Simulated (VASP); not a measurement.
# Li2MnO2 (P-3m1) in VASP: single point with LDA+U

Aim: the single point of Li2MnO2 with LDA+U.

Program: VASP 6.6.1. These are calculated values, not measurements. Logs are shortened: lines on timing, memory, paths and dates and some standing lists are left out, and cuts for length are marked.

### Step 1. The structure

Symmetry: P-3m1, No. 164, trigonal system. The conventional cell has a = 3.195 Å, b = 3.195 Å, c = 5.303 Å, α = 90.00°, β = 90.00°, γ = 120.00°. Li (site symmetry 3m) is surrounded by 4 O at 1.91 to 1.99 Å and 3 Li at 2.18 Å. Mn (site symmetry -3m) is surrounded by 6 O at 2.27 Å. O (site symmetry 3m) has 4 Li at 1.91 to 1.99 Å as nearest neighbours.

### Step 2. Single point, LDA+U, collinear spin, twin_end start

File INCAR:

```
SYSTEM = Li2MnO2
PREC = Accurate
ENCUT = 520
EDIFF = 1E-7
ISMEAR = -1
SIGMA = 0.1
LREAL = .False.
LASPH = .True.
NELM = 150
ALGO = Normal
ISIF = 2
LWAVE = .False.
LCHARG = .False.
ISPIN = 2
MAGMOM = 0 0 0 0 4.73 -4.73 -0.03 0.03 -0.03 0.03
LORBIT = 11
LMAXMIX = 4
LDAU = .True.
LDAUTYPE = 2
LDAUL = -1 2 -1
LDAUU = 0 5.2 0
LDAUJ = 0 0 0
LDAUPRINT = 1
NBANDS = 46
KPAR = 4
```

File KPOINTS:

```
Automatic mesh
0
Gamma
  8 8 8
  0 0 0
```

File POSCAR:

```
Li2MnO2
1.0
    3.1950000000      0.0000000000      0.0000000000
   -3.1950000000      5.5339023302      0.0000000000
   -1.5975000000      2.7669511651      5.3030000000
Li Mn O
4 2 4
Direct
    0.6666666667      0.9711666666      0.3910000000
    0.6666666667      0.4711666666      0.3910000000
    0.3333333333      0.0288333333      0.6090000000
    0.3333333333      0.5288333333      0.6090000000
    0.0000000000      0.0000000000      0.0000000000
    0.0000000000      0.5000000000      0.0000000000
    0.3333333333      0.2088333333      0.2490000000
    0.3333333333      0.7088333333      0.2490000000
    0.6666666667      0.7911666666      0.7510000000
    0.6666666667      0.2911666666      0.7510000000
```

Potentials or basis: VASP PAW LDA potentials, release 64 (Li_sv, Mn_pv, O).

Started as:

```bash
$ cat potpaw_LDA.64/Li_sv/POTCAR potpaw_LDA.64/Mn_pv/POTCAR potpaw_LDA.64/O/POTCAR > POTCAR
$ mpirun -np 4 vasp_std > vasp.out
```

OUTCAR:

```text
SYSTEM = Li2MnO2
   PREC = Accurate
   ENCUT = 520
   EDIFF = 1E-7
   ISMEAR = -1
   LREAL = .False.
   LASPH = .True.
   NELM = 150
   ISIF = 2
   ISPIN = 2
   LORBIT = 11

 ion  position               nearest neighbor table
   1  0.667  0.971  0.391-   9 1.91   7 1.99   8 1.99   7 1.99   3 2.18   4 2.18   3 2.18   5 2.78
                             5 2.78   6 2.78
   2  0.667  0.471  0.391-  10 1.91   8 1.99   7 1.99   8 1.99   4 2.18   3 2.18   4 2.18   6 2.78
                             6 2.78   5 2.78
   3  0.333  0.029  0.609-   7 1.91   9 1.99  10 1.99   9 1.99   1 2.18   2 2.18   1 2.18   6 2.78
                             5 2.78   5 2.78
   4  0.333  0.529  0.609-   8 1.91  10 1.99   9 1.99  10 1.99   2 2.18   1 2.18   2 2.18   5 2.78
                             6 2.78   6 2.78
   5  0.000  0.000  0.000-  10 2.27   7 2.27   8 2.27   8 2.27  10 2.27   9 2.27   1 2.78   4 2.78
                             3 2.78   3 2.78   1 2.78   2 2.78
   6  0.000  0.500  0.000-   9 2.27   8 2.27   7 2.27   7 2.27   9 2.27  10 2.27   2 2.78   3 2.78
                             4 2.78   4 2.78   2 2.78   1 2.78
   7  0.333  0.209  0.249-   3 1.91   1 1.99   2 1.99   1 1.99   5 2.27   6 2.27   6 2.27
   8  0.333  0.709  0.249-   4 1.91   2 1.99   1 1.99   2 1.99   6 2.27   5 2.27   5 2.27
   9  0.667  0.791  0.751-   1 1.91   3 1.99   4 1.99   3 1.99   6 2.27   6 2.27   5 2.27
  10  0.667  0.291  0.751-   2 1.91   4 1.99   3 1.99   4 1.99   5 2.27   5 2.27   6 2.27

  LATTYP: Found a body centered orthorhombic cell.
 ALAT       =     3.1950000000
 B/A-ratio  =     1.7320508076
 C/A-ratio  =     3.3195618153

  Lattice vectors:

 A1 = (   1.5975000000,   2.7669511651,  -5.3030000000)
 A2 = (  -1.5975000000,  -2.7669511651,  -5.3030000000)
 A3 = (  -1.5975000000,   2.7669511651,   5.3030000000)

Analysis of symmetry for initial positions (statically):
=====================================================================
 Subroutine PRICEL returns following result:

  LATTYP: Found a hexagonal cell.
 ALAT       =     3.1950000000
 C/A-ratio  =     1.6597809077
[... 12 lines left out ...]
 Subroutine GETGRP returns: Found  4 space group operations
 (whereof  4 operations were pure point group operations)
 out of a pool of  8 trial point group operations.

The static configuration has the point symmetry C_2h.

Analysis of symmetry for dynamics (positions and initial velocities):
=====================================================================
 Subroutine PRICEL returns following result:

  LATTYP: Found a hexagonal cell.
 ALAT       =     3.1950000000
 C/A-ratio  =     1.6597809077
[... 12 lines left out ...]
 Subroutine GETGRP returns: Found  4 space group operations
 (whereof  4 operations were pure point group operations)
 out of a pool of  8 trial point group operations.

The dynamic configuration has the point symmetry C_2h.

Analysis of structural, dynamic, and magnetic symmetry:
[... 249 lines left out ...]

 val. band max:        3.6287530884   @ k =   0.0000   0.5000   0.0000
 cond. band min:       6.6877934577   @ k =   0.0000   0.0000   0.0000
 fundamental gap:      3.0590403692
 Fermi energy:         5.3429684561

 spin component 1

 k-point     1 :       0.0000    0.0000    0.0000
  band No.  band energies     occupation
      1     -44.5035      1.00000
      2     -44.4890      1.00000
      3     -44.4846      1.00000
      4     -39.9615      1.00000
      5     -39.9484      1.00000
      6     -39.9393      1.00000
[... 2201 lines left out ...]
     42      13.9112      0.00000
     43      14.4241      0.00000

 [... further k-points ...]

 [bands above 43 left out]

------------------------ aborting loop because EDIFF is reached ----------------------------------------

  FORCE on cell =-STRESS in cart. coord.  units (eV):
  Direction    XX          YY          ZZ          XY          YZ          ZX
  --------------------------------------------------------------------------------------
  -------------------------------------------------------------------------------------
  Total       -4.1929028     -4.5034414     -5.1524857      0.0000000      0.0627270      0.0000000
  in kB      -71.6475586    -76.9539866    -88.0447364      0.0000000      1.0718669      0.0000000
  external PRESSURE =     -78.8820938 kB  Pullay stress =       0.0000000 kB

 VOLUME and BASIS-vectors are now :
 -----------------------------------------------------------------------------
  energy-cutoff  :      520.00
  volume of cell :       93.76
      direct lattice vectors                 reciprocal lattice vectors
     3.195000000  0.000000000  0.000000000     0.312989045  0.180704310  0.000000000
    -3.195000000  5.533902330  0.000000000     0.000000000  0.180704310 -0.094286253
    -1.597500000  2.766951165  5.303000000     0.000000000  0.000000000  0.188572506

 POSITION                                       TOTAL-FORCE (eV/Angst)
 -----------------------------------------------------------------------------------
     -1.59750      6.45622      2.07347        -0.000000     -0.001917     -0.852814
      0.00000      3.68927      2.07347        -0.000000     -0.001917     -0.852814
     -0.00000      1.84463      3.22953        -0.000000      0.001917      0.852814
     -1.59750      4.61159      3.22953        -0.000000      0.001917      0.852814
      0.00000      0.00000      0.00000        -0.000000      0.000000     -0.000000
     -1.59750      2.76695      0.00000         0.000000      0.000000     -0.000000
     -0.00000      1.84463      1.32045        -0.000000      0.014236     -0.008738
     -1.59750      4.61159      1.32045        -0.000000      0.014236     -0.008738
     -1.59750      6.45622      3.98255         0.000000     -0.014236      0.008738
      0.00000      3.68927      3.98255         0.000000     -0.014236      0.008738
 -----------------------------------------------------------------------------------
    total drift:                               -0.000001      0.000002     -0.000000

  FREE ENERGIE OF THE ION-ELECTRON SYSTEM (eV)
  ---------------------------------------------------
  free  energy   TOTEN  =       -63.7913446461 eV

  energy  without entropy=      -63.7913446033  energy(sigma->0) =      -63.79134462

 total charge

# of ion       s       p       d       tot
------------------------------------------
    1        2.037   0.112   0.000   2.148
    2        2.037   0.112   0.000   2.148
    3        2.037   0.112   0.000   2.148
    4        2.037   0.112   0.000   2.148
    5        0.210   6.177   4.944  11.331
    6        0.210   6.177   4.944  11.331
    7        1.532   3.449   0.000   4.981
    8        1.532   3.449   0.000   4.981
    9        1.532   3.449   0.000   4.981
   10        1.532   3.449   0.000   4.981
--------------------------------------------------
tot         14.695  26.598   9.887  51.180

 magnetization (x)

# of ion       s       p       d       tot
------------------------------------------
    1       -0.001  -0.003   0.000  -0.004
    2        0.001   0.003   0.000   0.004
    3       -0.001  -0.003   0.000  -0.004
    4        0.001   0.003   0.000   0.004
    5        0.021   0.020   4.563   4.604
    6       -0.021  -0.020  -4.563  -4.604
    7       -0.003  -0.022   0.000  -0.025
    8        0.003   0.022   0.000   0.025
    9       -0.003  -0.022   0.000  -0.025
   10        0.003   0.022   0.000   0.025
--------------------------------------------------
tot          0.000   0.000   0.000   0.000
```

OSZICAR:

```text
N       E                     dE             d eps       ncg     rms          rms(c)
DAV:   1     0.724077447860E+03    0.72408E+03   -0.31347E+04 28880   0.158E+03
DAV:   2     0.120950694097E+02   -0.71198E+03   -0.66047E+03 28174   0.469E+02
DAV:   3    -0.656370038700E+02   -0.77732E+02   -0.76349E+02 36620   0.150E+02
DAV:   4    -0.715049199936E+02   -0.58679E+01   -0.56914E+01 49132   0.346E+01
DAV:   5    -0.717999544685E+02   -0.29503E+00   -0.29470E+00 37308   0.619E+00    0.213E+01
DAV:   6    -0.635253300969E+02    0.82746E+01   -0.60695E+01 36348   0.573E+01    0.264E+01
DAV:   7    -0.640172970626E+02   -0.49197E+00   -0.74371E+00 31272   0.196E+01    0.135E+01
DAV:   8    -0.638808243816E+02    0.13647E+00   -0.11859E+00 37184   0.609E+00    0.816E+00
DAV:   9    -0.637901030223E+02    0.90721E-01   -0.29984E-01 32888   0.363E+00    0.776E-01
DAV:  10    -0.637910921875E+02   -0.98917E-03   -0.49231E-02 37366   0.188E+00    0.472E-01
DAV:  11    -0.637912767807E+02   -0.18459E-03   -0.72084E-03 31672   0.470E-01    0.209E-01
DAV:  12    -0.637912988955E+02   -0.22115E-04   -0.98123E-04 38144   0.229E-01    0.497E-02
DAV:  13    -0.637913395187E+02   -0.40623E-04   -0.28196E-04 35142   0.122E-01    0.590E-02
DAV:  14    -0.637913453275E+02   -0.58088E-05   -0.19418E-05 35696   0.442E-02    0.210E-02
DAV:  15    -0.637913436400E+02    0.16874E-05   -0.15567E-05 32756   0.265E-02    0.127E-02
DAV:  16    -0.637913446220E+02   -0.98200E-06   -0.22775E-06 32702   0.161E-02    0.232E-03
DAV:  17    -0.637913446461E+02   -0.24109E-07   -0.42361E-07 30260   0.436E-03
   1 F= -.63791345E+02 E0= -.63791345E+02  d E =-.428981E-07  mag=    -0.0000
```

Run time: 6.3 min. Hardware: 4 MPI ranks of Intel Xeon Platinum 8259CL at 2.50GHz (Skylake/Cascade Lake), shared host; peak memory 0.84 GiB.

Results:

```
Free energy                                           : -63.7913 eV
Largest force                                         : 0.853 eV/Å
Band gap on the k mesh                                : 3.06 eV
Net moment                                            : 0.00 μB per cell
Site moments                                          : Li -0.00, +0.00; Mn +4.60, -4.60; O -0.03, +0.03 μB
Valence electrons inside the program's atomic spheres : Li 2.15; Mn 11.33; O 4.98
```

Forces on the atoms (eV/Å):
```
Li   0.000 -0.002 -0.853
Li   0.000 -0.002 -0.853
Li   0.000  0.002  0.853
Li   0.000  0.002  0.853
Mn   0.000  0.000  0.000
Mn   0.000  0.000  0.000
O    0.000  0.014 -0.009
O    0.000  0.014 -0.009
O    0.000 -0.014  0.009
O    0.000 -0.014  0.009
```

Eigenvalues of the final occupation matrices:
```tsv
site	spin	trace	eigenvalues
site 5 d	1	4.77	0.94 0.94 0.94 0.98 0.98
site 5 d	2	0.20	0.02 0.02 0.02 0.07 0.07
site 6 d	1	0.20	0.02 0.02 0.02 0.07 0.07
site 6 d	2	4.77	0.94 0.94 0.94 0.98 0.98
```

Caveat: the cutoff is under 1.25 times the usual one of these potentials, so pressure, stress and relaxed cells hold a basis-set (Pulay) error.
